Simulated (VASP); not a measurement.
# Ag2H12SN4O4 (P-42_1c) in VASP: electric field gradients with r2SCAN

Aim: the electric field gradients of Ag2H12SN4O4 with r2SCAN.

Everything below comes from runs of VASP 6.6.1. Logs are shortened: lines on timing, memory, paths and dates and some standing lists are left out, and cuts for length are marked.

### Step 1. The cell of the first run

The structure is tetragonal, space group P-42_1c (No. 114). Conventional cell: a = 8.583 Å, b = 8.583 Å, c = 6.450 Å, α = 90.00°, β = 90.00°, γ = 90.00°. Within 2.8 Å of Ag (site symmetry 2) lie 2 N at 2.14 Å and 6 H at 2.63 to 2.74 Å. Within 1.4 Å of H (site symmetry 1) lie 1 N at 1.03 Å. Within 1.4 Å of H (site symmetry 1) lie 1 N at 1.03 Å. H (site symmetry 1) has 1 N at 1.03 Å within 1.4 Å. S (site symmetry -4) has 4 O at 1.50 Å within 2.0 Å. N (site symmetry 1) has 3 H at 1.03 Å within 1.4 Å. Within 2.0 Å of O (site symmetry 1) lie 1 S at 1.50 Å and 1 H at 1.97 Å.

### Step 2. Electric field gradients, r2SCAN

Contents of POSCAR:

```
Ag2H12SN4O4
1.0
    8.5828220000      0.0000000000      0.0000000000
    0.0000000000      8.5828220000      0.0000000000
    0.0000000000      0.0000000000      6.4504700000
Ag H S N O
4 24 2 8 8
Direct
    0.5000000000      0.0000000000      0.9851430000
    0.0000000000      0.5000000000      0.5148570000
    0.0000000000      0.5000000000      0.0148570000
    0.5000000000      0.0000000000      0.4851430000
    0.5847530000      0.7020820000      0.8802270000
    0.9152470000      0.2020820000      0.6197730000
    0.4152470000      0.2979180000      0.8802270000
    0.0847530000      0.7979180000      0.6197730000
    0.2979180000      0.5847530000      0.1197730000
    0.7979180000      0.9152470000      0.3802270000
    0.7020820000      0.4152470000      0.1197730000
    0.2020820000      0.0847530000      0.3802270000
    0.7185710000      0.7875550000      0.0291740000
    0.7814290000      0.2875550000      0.4708260000
    0.2814290000      0.2124450000      0.0291740000
    0.2185710000      0.7124450000      0.4708260000
    0.2124450000      0.7185710000      0.9708260000
    0.7124450000      0.7814290000      0.5291740000
    0.7875550000      0.2814290000      0.9708260000
    0.2875550000      0.2185710000      0.5291740000
    0.5556580000      0.7165970000      0.1365320000
    0.9443420000      0.2165970000      0.3634680000
    0.4443420000      0.2834030000      0.1365320000
    0.0556580000      0.7834030000      0.3634680000
    0.2834030000      0.5556580000      0.8634680000
    0.7834030000      0.9443420000      0.6365320000
    0.7165970000      0.4443420000      0.8634680000
    0.2165970000      0.0556580000      0.6365320000
    0.5000000000      0.5000000000      0.5000000000
    0.0000000000      0.0000000000      0.0000000000
    0.6004890000      0.7723440000      0.0079670000
    0.8995110000      0.2723440000      0.4920330000
    0.3995110000      0.2276560000      0.0079670000
    0.1004890000      0.7276560000      0.4920330000
    0.2276560000      0.6004890000      0.9920330000
    0.7276560000      0.8995110000      0.5079670000
    0.7723440000      0.3995110000      0.9920330000
    0.2723440000      0.1004890000      0.5079670000
    0.6272410000      0.5650630000      0.6334430000
    0.8727590000      0.0650630000      0.8665570000
    0.3727590000      0.4349370000      0.6334430000
    0.1272410000      0.9349370000      0.8665570000
    0.4349370000      0.6272410000      0.3665570000
    0.9349370000      0.8727590000      0.1334430000
    0.5650630000      0.3727590000      0.3665570000
    0.0650630000      0.1272410000      0.1334430000
```

Contents of INCAR.step1:

```
SYSTEM = Ag2H12SN4O4
PREC = Accurate
ENCUT = 520
ISMEAR = -1
SIGMA = 0.02
LREAL = Auto
LASPH = .True.
NELM = 100
NBANDS = 113
GGA = PE
ALGO = Normal
EDIFF = 1E-4
LWAVE = .True.
LCHARG = .False.
```

Contents of INCAR.step2:

```
SYSTEM = Ag2H12SN4O4
PREC = Accurate
ENCUT = 520
EDIFF = 1E-8
ISMEAR = -1
SIGMA = 0.02
LREAL = Auto
LASPH = .True.
NELM = 100
ALGO = Normal
ISIF = 2
LWAVE = .False.
LCHARG = .False.
METAGGA = R2SCAN
LMIXTAU = .True.
LEFG = .True.
NBANDS = 113
ISTART = 1
```

Contents of KPOINTS:

```
regular mesh
0
Gamma
  3 3 4
  0 0 0
```

Potentials or basis: VASP PAW PBE potentials, release 64 (Ag, H, S, N, O).

Started as:

```sh
$ cat potpaw_PBE.64/Ag/POTCAR potpaw_PBE.64/H/POTCAR potpaw_PBE.64/S/POTCAR potpaw_PBE.64/N/POTCAR potpaw_PBE.64/O/POTCAR > POTCAR
$ cp INCAR.step1 INCAR
$ mpirun -np 1 vasp_std > vasp.out
$ cp INCAR.step2 INCAR
$ mpirun -np 1 vasp_std > vasp.out
```

OUTCAR:

```text
SYSTEM = Ag2H12SN4O4
   PREC = Accurate
   ENCUT = 520
   EDIFF = 1E-8
   ISMEAR = -1
   LREAL = Auto
   LASPH = .True.
   NELM = 100
   ISIF = 2
   METAGGA = R2SCAN
   ISTART = 1

 ion  position               nearest neighbor table
   1  0.500  0.000  0.985-  31 2.14  33 2.14   4 3.23   4 3.23
   2  0.000  0.500  0.515-  32 2.14  34 2.14   3 3.23   3 3.23
   3  0.000  0.500  0.015-  35 2.14  37 2.14   2 3.23   2 3.23
   4  0.500  0.000  0.485-  36 2.14  38 2.14   1 3.23   1 3.23
   5  0.585  0.702  0.880-  31 1.03
   6  0.915  0.202  0.620-  32 1.03
   7  0.415  0.298  0.880-  33 1.03
   8  0.085  0.798  0.620-  34 1.03
   9  0.298  0.585  0.120-  35 1.03
  10  0.798  0.915  0.380-  36 1.03
[... 22 lines left out ...]
  33  0.400  0.228  0.008-   7 1.03  15 1.03  23 1.03   1 2.14
  34  0.100  0.728  0.492-   8 1.03  16 1.03  24 1.03   2 2.14
  35  0.228  0.600  0.992-   9 1.03  17 1.03  25 1.03   3 2.14
  36  0.728  0.900  0.508-  10 1.03  18 1.03  26 1.03   4 2.14
  37  0.772  0.400  0.992-  11 1.03  19 1.03  27 1.03   3 2.14
  38  0.272  0.100  0.508-  12 1.03  20 1.03  28 1.03   4 2.14
  39  0.627  0.565  0.633-  29 1.50
  40  0.873  0.065  0.867-  30 1.50
  41  0.373  0.435  0.633-  29 1.50
  42  0.127  0.935  0.867-  30 1.50
  43  0.435  0.627  0.367-  29 1.50
  44  0.935  0.873  0.133-  30 1.50
  45  0.565  0.373  0.367-  29 1.50
  46  0.065  0.127  0.133-  30 1.50

  LATTYP: Found a simple tetragonal cell.
 ALAT       =     8.5828220000
 C/A-ratio  =     0.7515558403

  Lattice vectors:

 A1 = (   8.5828220000,   0.0000000000,   0.0000000000)
 A2 = (   0.0000000000,   8.5828220000,   0.0000000000)
 A3 = (   0.0000000000,   0.0000000000,   6.4504700000)

Analysis of symmetry for initial positions (statically):
=====================================================================
 Subroutine PRICEL returns:
 Original cell was already a primitive cell.

 Routine SETGRP: Setting up the symmetry group for a
 simple tetragonal supercell.

 Subroutine GETGRP returns: Found  8 space group operations
 (whereof  4 operations were pure point group operations)
 out of a pool of 16 trial point group operations.

The static configuration has the point symmetry S_4 .
[... 1132 lines left out ...]
 [bands above 96 left out]

------------------------ aborting loop because EDIFF is reached ----------------------------------------

  FORCE on cell =-STRESS in cart. coord.  units (eV):
  Direction    XX          YY          ZZ          XY          YZ          ZX
  --------------------------------------------------------------------------------------
  -------------------------------------------------------------------------------------
  Total      -10.4107207    -10.4107207    -10.2634702      0.0000000      0.0000000      0.0000000
  in kB      -35.1026421    -35.1026421    -34.6061463      0.0000000      0.0000000      0.0000000
  external PRESSURE =     -34.9371435 kB  Pullay stress =       0.0000000 kB

 VOLUME and BASIS-vectors are now :
 -----------------------------------------------------------------------------
  energy-cutoff  :      520.00
  volume of cell :      475.17
      direct lattice vectors                 reciprocal lattice vectors
     8.582822000  0.000000000  0.000000000     0.116511795  0.000000000  0.000000000
     0.000000000  8.582822000  0.000000000     0.000000000  0.116511795  0.000000000
     0.000000000  0.000000000  6.450470000     0.000000000  0.000000000  0.155027463

 POSITION                                       TOTAL-FORCE (eV/Angst)
 -----------------------------------------------------------------------------------
      4.29141      0.00000      6.35464        -0.000000      0.000000      0.095529
      0.00000      4.29141      3.32107        -0.000000      0.000000     -0.095529
      0.00000      4.29141      0.09583        -0.000000      0.000000     -0.095529
      4.29141      0.00000      3.12940        -0.000000      0.000000      0.095529
      5.01883      6.02584      5.67788         0.081307      0.167874      0.177813
      7.85540      1.73443      3.99783        -0.081307      0.167874     -0.177813
[... 38 lines left out ...]
      4.84984      3.19932      2.36446        -0.221699      0.490425      0.347182
      0.55842      1.09209      0.86077        -0.221699     -0.490425     -0.347182
 -----------------------------------------------------------------------------------
    total drift:                               -0.000000     -0.000000     -0.000000

  FREE ENERGIE OF THE ION-ELECTRON SYSTEM (eV)
  ---------------------------------------------------
  free  energy   TOTEN  =      -334.1433417466 eV

  energy  without entropy=     -334.1433417466  energy(sigma->0) =     -334.14334175

 Electric field gradients (V/A^2)
---------------------------------------------------------------------
 ion       V_xx      V_yy      V_zz      V_xy      V_xz      V_yz
---------------------------------------------------------------------
   1      56.469  -177.685   121.216   122.415     0.000     0.000
   2      56.469  -177.685   121.216  -122.415     0.000    -0.000
   3    -177.685    56.469   121.216  -122.415    -0.000     0.000
   4    -177.685    56.469   121.216   122.415    -0.000    -0.000
   5     -13.698    -0.574    14.272     4.950     4.974    21.356
   6     -13.698    -0.574    14.272    -4.950     4.974   -21.356
[... 38 lines left out ...]
  45     -40.572    40.093     0.479   -57.755   -43.974    87.464
  46     -40.572    40.093     0.479    57.755    43.974    87.464
---------------------------------------------------------------------

 Electric field gradients after diagonalization (V/A^2)
 (convention: |V_zz| > |V_xx| > |V_yy|)
----------------------------------------------------------------------
 ion       V_xx      V_yy      V_zz     asymmetry (V_yy - V_xx)/ V_zz
----------------------------------------------------------------------
   1     121.216   108.780  -229.996       0.054
   2     121.216   108.780  -229.996       0.054
   3     121.216   108.780  -229.996       0.054
   4     121.216   108.780  -229.996       0.054
   5     -16.510   -14.032    30.542       0.081
   6     -16.510   -14.032    30.542       0.081
[... 38 lines left out ...]
  45     -71.212   -68.041   139.254       0.023
  46     -71.212   -68.041   139.254       0.023
----------------------------------------------------------------------

           NMR quadrupolar parameters

 Cq : quadrupolar parameter    Cq=e*Q*V_zz/h
 eta: asymmetry parameters     (V_yy - V_xx)/ V_zz
 Q  : nuclear electric quadrupole moment in mb (millibarn)
----------------------------------------------------------------------
 ion       Cq(MHz)       eta       Q (mb)
----------------------------------------------------------------------
   1      -0.556       0.054       1.000
   2      -0.556       0.054       1.000
   3      -0.556       0.054       1.000
   4      -0.556       0.054       1.000
   5       0.074       0.081       1.000
   6       0.074       0.081       1.000
[... 38 lines left out ...]
  45       0.337       0.023       1.000
  46       0.337       0.023       1.000
----------------------------------------------------------------------
```

It took 59 min on 1 thread of AMD EPYC 7R43 (Zen 3), shared host; peak memory 0.65 GiB.

Results:

```
Free energy            : -334.1433 eV
Pressure               : -3.5 GPa
Largest force          : 0.640 eV/Å
Band gap on the k mesh : 3.20 eV, direct
```

Forces on the atoms (eV/Å):
```
Ag   0.000  0.000  0.096
Ag   0.000  0.000 -0.096
Ag   0.000  0.000 -0.096
Ag   0.000  0.000  0.096
H    0.081  0.168  0.178
H   -0.081  0.168 -0.178
H   -0.081 -0.168  0.178
H    0.081 -0.168 -0.178
H   -0.168  0.081 -0.178
H   -0.168 -0.081  0.178
H    0.168 -0.081 -0.178
H    0.168  0.081  0.178
H   -0.273 -0.023  0.007
H    0.273 -0.023 -0.007
H    0.273  0.023  0.007
H   -0.273  0.023 -0.007
H    0.023 -0.273 -0.007
H    0.023  0.273  0.007
H   -0.023  0.273 -0.007
H   -0.023 -0.273  0.007
H    0.083  0.097 -0.200
H   -0.083  0.097  0.200
H   -0.083 -0.097 -0.200
H    0.083 -0.097  0.200
H   -0.097  0.083  0.200
H   -0.097 -0.083 -0.200
H    0.097 -0.083  0.200
H    0.097  0.083 -0.200
S    0.000  0.000  0.000
S    0.000  0.000  0.000
N    0.130  0.001  0.000
N   -0.130  0.001  0.000
N   -0.130 -0.001  0.000
N    0.130 -0.001  0.000
N   -0.001  0.130  0.000
N   -0.001 -0.130  0.000
N    0.001 -0.130  0.000
N    0.001  0.130  0.000
O   -0.490 -0.222 -0.347
O    0.490 -0.222  0.347
O    0.490  0.222 -0.347
O   -0.490  0.222  0.347
O    0.222 -0.490  0.347
O    0.222  0.490 -0.347
O   -0.222  0.490  0.347
O   -0.222 -0.490 -0.347
```

Levels at points of the mesh, in eV from the valence-band top:
```
           k point  band 81  band 82  band 83  band 84  band 85  band 86  band 87  band 88
(0.00, 0.00, 0.00)    -1.00    -0.99    -0.14     0.00     3.20     4.36     4.49     4.82
(0.00, 0.00, 0.50)    -1.04    -1.04    -0.86    -0.86     3.87     3.87     4.74     4.74
```

Electric field gradients, principal values (V/Å²):
| atom | least | middle | greatest (by size) |
| --- | --- | --- | --- |
| 1 Ag | 108.780 | 121.216 | -229.996 |
| 2 Ag | 108.780 | 121.216 | -229.996 |
| 3 Ag | 108.780 | 121.216 | -229.996 |
| 4 Ag | 108.780 | 121.216 | -229.996 |
| 5 H | -14.032 | -16.510 | 30.542 |
| 6 H | -14.032 | -16.510 | 30.542 |
| 7 H | -14.032 | -16.510 | 30.542 |
| 8 H | -14.032 | -16.510 | 30.542 |
| 9 H | -14.032 | -16.510 | 30.542 |
| 10 H | -14.032 | -16.510 | 30.542 |
| 11 H | -14.032 | -16.510 | 30.542 |
| 12 H | -14.032 | -16.510 | 30.542 |
| 13 H | -14.069 | -16.780 | 30.849 |
| 14 H | -14.069 | -16.780 | 30.849 |
| 15 H | -14.069 | -16.780 | 30.849 |
| 16 H | -14.069 | -16.780 | 30.849 |
| 17 H | -14.069 | -16.780 | 30.849 |
| 18 H | -14.069 | -16.780 | 30.849 |
| 19 H | -14.069 | -16.780 | 30.849 |
| 20 H | -14.069 | -16.780 | 30.849 |
| 21 H | -13.503 | -16.094 | 29.597 |
| 22 H | -13.503 | -16.094 | 29.597 |
| 23 H | -13.503 | -16.094 | 29.597 |
| 24 H | -13.503 | -16.094 | 29.597 |
| 25 H | -13.503 | -16.094 | 29.597 |
| 26 H | -13.503 | -16.094 | 29.597 |
| 27 H | -13.503 | -16.094 | 29.597 |
| 28 H | -13.503 | -16.094 | 29.597 |
| 29 S | 0.543 | 0.543 | -1.086 |
| 30 S | 0.543 | 0.543 | -1.086 |
| 31 N | 16.736 | 20.287 | -37.023 |
| 32 N | 16.736 | 20.287 | -37.023 |
| 33 N | 16.736 | 20.287 | -37.023 |
| 34 N | 16.736 | 20.287 | -37.023 |
| 35 N | 16.736 | 20.287 | -37.023 |
| 36 N | 16.736 | 20.287 | -37.023 |
| 37 N | 16.736 | 20.287 | -37.023 |
| 38 N | 16.736 | 20.287 | -37.023 |
| 39 O | -68.041 | -71.212 | 139.254 |
| 40 O | -68.041 | -71.212 | 139.254 |
| 41 O | -68.041 | -71.212 | 139.254 |
| 42 O | -68.041 | -71.212 | 139.254 |
| 43 O | -68.041 | -71.212 | 139.254 |
| 44 O | -68.041 | -71.212 | 139.254 |
| 45 O | -68.041 | -71.212 | 139.254 |
| 46 O | -68.041 | -71.212 | 139.254 |

Caveat: without QUAD_EFG the Cq values of the log hold for a quadrupole moment of 1 mb, not for the nuclei; the PAW data sets were made with another functional, which shifts forces and pressure a little.
